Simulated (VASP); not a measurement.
# TiOs (Pm-3m) in VASP: single point with r2SCAN

Aim: the single point of TiOs with r2SCAN.

Program: VASP 6.6.1. These are calculated values, not measurements. Logs are shortened: lines on timing, memory, paths and dates and some standing lists are left out, and cuts for length are marked.

## (1) The cell of the first run

Symmetry: Pm-3m, No. 221, cubic system. The conventional cell has a = 3.075 Å, b = 3.075 Å, c = 3.075 Å, α = 90.00°, β = 90.00°, γ = 90.00°. Within 3.5 Å of Ti (site symmetry m-3m) lie 8 Os at 2.66 Å and 6 Ti at 3.08 Å. Within 3.5 Å of Os (site symmetry m-3m) lie 8 Ti at 2.66 Å and 6 Os at 3.08 Å.

## (2) Single point, r2SCAN

Contents of POSCAR:

```
TiOs
1.0
    3.0751310000      0.0000000000      0.0000000000
    0.0000000000      3.0751310000      0.0000000000
    0.0000000000      0.0000000000      3.0751310000
Ti Os
1 1
Direct
    0.5000000000      0.5000000000      0.5000000000
    0.0000000000      0.0000000000      0.0000000000
```

Contents of INCAR.step1:

```
PREC = Accurate
ENCUT = 520
ISMEAR = -1
SIGMA = 0.1
LREAL = False
LASPH = True
NELM = 60
NBANDS = 17
GGA = PE
ALGO = Normal
EDIFF = 1E-4
LWAVE = True
LCHARG = False
```

Contents of INCAR.step2:

```
PREC = Accurate
ENCUT = 520
EDIFF = 1E-6
ISMEAR = -1
SIGMA = 0.1
LREAL = False
LASPH = True
NELM = 60
ALGO = Normal
ISIF = 2
LWAVE = False
LCHARG = False
METAGGA = R2SCAN
LMIXTAU = True
NBANDS = 17
ISTART = 1
```

Contents of KPOINTS:

```
regular mesh
0
Gamma
  11 11 11
```

Potentials or basis: VASP PAW PBE potentials, release 64 (Ti_sv, Os).

Launch:

```
cat potpaw_PBE.64/Ti_sv/POTCAR potpaw_PBE.64/Os/POTCAR > POTCAR
cp INCAR.step1 INCAR
mpirun -np 1 vasp_std > vasp.out
cp INCAR.step2 INCAR
mpirun -np 1 vasp_std > vasp.out
```

OUTCAR:

```text
PREC = Accurate
   ENCUT = 520
   EDIFF = 1E-6
   ISMEAR = -1
   LREAL = False
   LASPH = True
   NELM = 60
   ISIF = 2
   METAGGA = R2SCAN
   ISTART = 1

 ion  position               nearest neighbor table
   1  0.500  0.500  0.500-   2 2.66   2 2.66   2 2.66   2 2.66   2 2.66   2 2.66   2 2.66   2 2.66

   2  0.000  0.000  0.000-   1 2.66   1 2.66   1 2.66   1 2.66   1 2.66   1 2.66   1 2.66   1 2.66

  LATTYP: Found a simple cubic cell.
 ALAT       =     3.0751310000

  Lattice vectors:

 A1 = (   3.0751310000,   0.0000000000,   0.0000000000)
 A2 = (   0.0000000000,   3.0751310000,   0.0000000000)
 A3 = (   0.0000000000,   0.0000000000,   3.0751310000)

Analysis of symmetry for initial positions (statically):
=====================================================================
 Subroutine PRICEL returns:
 Original cell was already a primitive cell.

 Routine SETGRP: Setting up the symmetry group for a
 simple cubic supercell.

 Subroutine GETGRP returns: Found 48 space group operations
 (whereof 48 operations were pure point group operations)
 out of a pool of 48 trial point group operations.

The static configuration has the point symmetry O_h .

Analysis of symmetry for dynamics (positions and initial velocities):
=====================================================================
 Subroutine PRICEL returns:
 Original cell was already a primitive cell.

 Routine SETGRP: Setting up the symmetry group for a
 simple cubic supercell.

 Subroutine GETGRP returns: Found 48 space group operations
 (whereof 48 operations were pure point group operations)
 out of a pool of 48 trial point group operations.

The dynamic configuration has the point symmetry O_h .

 Subroutine INISYM returns: Found 48 space group operations
 (whereof 48 operations are pure point group operations),
 and found     1 'primitive' translations

----------------------------------------------------------------------------------------

                                     Primitive cell

  volume of cell :      29.0798

  direct lattice vectors                    reciprocal lattice vectors
     3.075131000  0.000000000  0.000000000     0.325189398  0.000000000  0.000000000
     0.000000000  3.075131000  0.000000000     0.000000000  0.325189398  0.000000000
     0.000000000  0.000000000  3.075131000     0.000000000  0.000000000  0.325189398

  length of vectors
     3.075131000  3.075131000  3.075131000     0.325189398  0.325189398  0.325189398

  position of ions in fractional coordinates (direct lattice)
     0.500000000  0.500000000  0.500000000
     0.000000000  0.000000000  0.000000000

  ion indices of the primitive-cell ions
   primitive index   ion index
                 1           1
                 2           2

----------------------------------------------------------------------------------------

 KPOINTS: regular mesh

Automatic generation of k-mesh.
 Grid dimensions read from file:
 generate k-points for:   11   11   11

 Generating k-lattice:

  Cartesian coordinates                     Fractional coordinates (reciprocal lattice)
     0.029562673  0.000000000  0.000000000     0.090909091  0.000000000  0.000000000
     0.000000000  0.029562673  0.000000000     0.000000000  0.090909091  0.000000000
     0.000000000  0.000000000  0.029562673     0.000000000  0.000000000  0.090909091

  Length of vectors
     0.029562673  0.029562673  0.029562673

  Shift w.r.t. Gamma in fractional coordinates (k-lattice)
     0.000000000  0.000000000  0.000000000

 Subroutine IBZKPT returns following result:
 ===========================================

 Found     56 irreducible k-points:

 Following reciprocal coordinates:
            Coordinates               Weight
  0.000000  0.000000  0.000000      1.000000
  0.090909  0.000000  0.000000      6.000000
  0.181818  0.000000  0.000000      6.000000
  0.272727  0.000000  0.000000      6.000000
  0.363636  0.000000  0.000000      6.000000
  0.454545  0.000000  0.000000      6.000000
[... 16 lines left out ...]
  0.181818  0.090909  0.090909     24.000000
  0.272727  0.090909  0.090909     24.000000
 [... further k-points ...]
   k-points           NKPTS =     56   k-points in BZ     NKDIM =     56   number of bands    NBANDS=     17
   number of dos      NEDOS =    301   number of ions     NIONS =      2
   total plane-waves  NPLWV =  13824
   dimension x,y,z NGX =    24 NGY =   24 NGZ =   24
   dimension x,y,z NGXF=    48 NGYF=   48 NGZF=   48
   ions per type =               1   1
   NGX,Y,Z   is equivalent  to a cutoff of  12.97, 12.97, 12.97 a.u.
   NGXF,Y,Z  is equivalent  to a cutoff of  25.95, 25.95, 25.95 a.u.
 SYSTEM =  unknown system
   PREC   = accura    normal or accurate (medium, high low for compatibility)
   ISTART =      1    job   : 0-new  1-cont  2-samecut
   ICHARG =      0    charge: 1-file 2-atom 10-const
   ISPIN  =      1    spin polarized calculation?
   LNONCOLLINEAR =      F non collinear calculations
   LSORBIT =      F    spin-orbit coupling
   LASPH  =      T    aspherical Exc in radial PAW
   ENCUT  =  520.0 eV  38.22 Ry    6.18 a.u.   5.72  5.72  5.72*2*pi/ulx,y,z
   NELM   =     60;   NELMIN=  2; NELMDL=  0     # of ELM steps
   EDIFF  = 0.1E-05   stopping-criterion for ELM
   LREAL  =      F    real-space projection
   EDIFFG = 0.1E-04   stopping-criterion for IOM
   NSW    =      0    number of steps for IOM
   IBRION =     -1    ionic relax: 0-MD 1-quasi-New 2-CG
   NFREE  =      0    steps in history (QN), initial steepest desc. (CG)
   ISIF   =      2    stress and relaxation
   ISYM   =      2    0-nonsym 1-usesym 2-fastsym
   POTIM  = 0.5000    time-step for ionic-motion
   TEBEG  =    0.0;   TEEND  =   0.0 temperature during run
   PSTRESS=    0.0 pullay stress
   NELECT =      20.0000    total number of electrons
   NUPDOWN=      -1.0000    fix difference up-down
   EMIN   =  10.00;   EMAX   =-10.00  energy-range for DOS
   EFERMI =   0.00;   METHOD = LEGACY
   ISMEAR =    -1;   SIGMA  =   0.10  broadening in eV -4-tet -1-fermi 0-gaus
   EFERMI_NEDOS =   21; number of points for ismear=-14 and -15
   IALGO  =     38    algorithm
   IMIX   =      4    mixing-type and parameters
     AMIX     =   0.40;   BMIX     =  1.00
     AMIX_MAG =   1.60;   BMIX_MAG =  1.00
  volume/ion in A,a.u.               =      14.54        98.12
  Fermi-wavevector in a.u.,A,eV,Ry     =   1.445067  2.730780 28.411925  2.088218
  Thomas-Fermi vector in A             =   2.563291
   LORBIT       =      0    0 simple, 1 ext, 2 COOP (PROOUT), +10 PAW based schemes
   METAGGA = R2SCAN    functional components
   LHFCALC =     F    Hartree Fock is set to
   AEXX    =    0.0000 exact exchange contribution
   IVDW    =     0    specifies the selected vdW correction
   LEPSILON=     F    determine dielectric tensor
   LRPA    =     F    only Hartree local field effects (RPA)
 non-spin polarized calculation
  energy-cutoff  :      520.00
  volume of cell :       29.08
 maximum number of plane-waves:       800
 NGX is ok and might be reduce to    24
   NGX = 11   NGY = 11   NGZ = 11

 number of electron      20.0000006 magnetization

 Free energy of the ion-electron system (eV)
  ---------------------------------------------------
  ext. energy  EPLUGINS =         0.00000000
  ---------------------------------------------------
  free energy    TOTEN  =       -67.62247980 eV

  energy without entropy =      -67.60916545  energy(sigma->0) =      -67.61582263

 E-fermi :   9.4383     XC(G=0): -14.2707

 val. band max:        9.3684132058   @ k =   0.4545   0.4545   0.0909
 cond. band min:       9.4791456081   @ k =   0.4545   0.0909   0.0909
 fundamental gap:      0.1107324023
 Fermi energy:         9.4383179092

 k-point     1 :       0.0000    0.0000    0.0000
  band No.  band energies     occupation
      1     -49.9809      2.00000
      2     -25.0740      2.00000
      3     -25.0740      2.00000
      4     -25.0740      2.00000
      5       0.3921      2.00000
      6       3.9195      2.00000
[... 9 lines left out ...]
     16      18.7920      0.00000
     17      18.7920      0.00000

 k-point     2 :       0.0909    0.0000    0.0000
  band No.  band energies     occupation
      1     -49.9787      2.00000
      2     -25.0949      2.00000
      3     -25.0735      2.00000
      4     -25.0735      2.00000
      5       0.5807      2.00000
      6       4.0106      2.00000
[... 9 lines left out ...]
     16      18.1317      0.00000
     17      19.4080      0.00000

 k-point     3 :       0.1818    0.0000    0.0000
  band No.  band energies     occupation
      1     -49.9728      2.00000
      2     -25.1506      2.00000
      3     -25.0722      2.00000
      4     -25.0722      2.00000
      5       1.1193      2.00000
      6       4.2764      2.00000
[... 9 lines left out ...]
     16      16.6401      0.00000
     17      20.8853      0.00000

 k-point     4 :       0.2727    0.0000    0.0000
  band No.  band energies     occupation
      1     -49.9651      2.00000
      2     -25.2228      2.00000
      3     -25.0706      2.00000
      4     -25.0706      2.00000
      5       1.9199      2.00000
      6       4.6896      2.00000
[... 9 lines left out ...]
     16      15.0202      0.00000
     17      22.7500      0.00000
[... 343 lines left out ...]
      1     -49.9745      2.00000
      2     -25.0999      2.00000
      3     -25.0897      2.00000
      4     -25.0897      2.00000
      5       0.9466      2.00000
      6       4.2627      2.00000
[... 9 lines left out ...]
     16      19.1060      0.00000
     17      19.1060      0.00000

 k-point    23 :       0.1818    0.0909    0.0909
  band No.  band energies     occupation
      1     -49.9689      2.00000
      2     -25.1482      2.00000
      3     -25.0916      2.00000
      4     -25.0885      2.00000
      5       1.4618      2.00000
      6       4.5043      2.00000
[... 9 lines left out ...]
     16      17.5891      0.00000
     17      20.3369      0.00000

 k-point    24 :       0.2727    0.0909    0.0909
  band No.  band energies     occupation
      1     -49.9616      2.00000
      2     -25.2175      2.00000
      3     -25.0872      2.00000
      4     -25.0870      2.00000
      5       2.2189      2.00000
      6       4.8765      2.00000
[... 9 lines left out ...]
     16      15.8365      0.00000
     17      21.6861      0.00000

 [... further k-points ...]

------------------------ aborting loop because EDIFF is reached ----------------------------------------

  FORCE on cell =-STRESS in cart. coord.  units (eV):
  Direction    XX          YY          ZZ          XY          YZ          ZX
  --------------------------------------------------------------------------------------
  -------------------------------------------------------------------------------------
  Total        0.4139846      0.4139846      0.4139846     -0.0000000      0.0000000     -0.0000000
  in kB       22.8088776     22.8088776     22.8088776     -0.0000000      0.0000000     -0.0000000
  external PRESSURE =      22.8088776 kB  Pullay stress =       0.0000000 kB

 VOLUME and BASIS-vectors are now :
 -----------------------------------------------------------------------------
  energy-cutoff  :      520.00
  volume of cell :       29.08
      direct lattice vectors                 reciprocal lattice vectors
     3.075131000  0.000000000  0.000000000     0.325189398  0.000000000  0.000000000
     0.000000000  3.075131000  0.000000000     0.000000000  0.325189398  0.000000000
     0.000000000  0.000000000  3.075131000     0.000000000  0.000000000  0.325189398

 POSITION                                       TOTAL-FORCE (eV/Angst)
 -----------------------------------------------------------------------------------
      1.53757      1.53757      1.53757         0.000000      0.000000      0.000000
      0.00000      0.00000      0.00000         0.000000      0.000000      0.000000
 -----------------------------------------------------------------------------------
    total drift:                                0.000000      0.000000     -0.000000

  FREE ENERGIE OF THE ION-ELECTRON SYSTEM (eV)
  ---------------------------------------------------
  free  energy   TOTEN  =       -67.6224798036 eV

  energy  without entropy=      -67.6091654495  energy(sigma->0) =      -67.61582263
```

It took 2.3 min on 1 thread of AMD EPYC 7R13, shared host; peak memory 0.14 GiB.

What came out:

```
Free energy            : -67.6225 eV
Pressure               : 2.3 GPa
Band gap on the k mesh : zero (band 10 reaches 9.79 eV, above the bottom of band 11 at 9.15 eV)
```

Caveat: the PAW data sets were made with another functional, which shifts forces and pressure a little; spin-orbit coupling is left out, which moves the levels of the heavy elements.
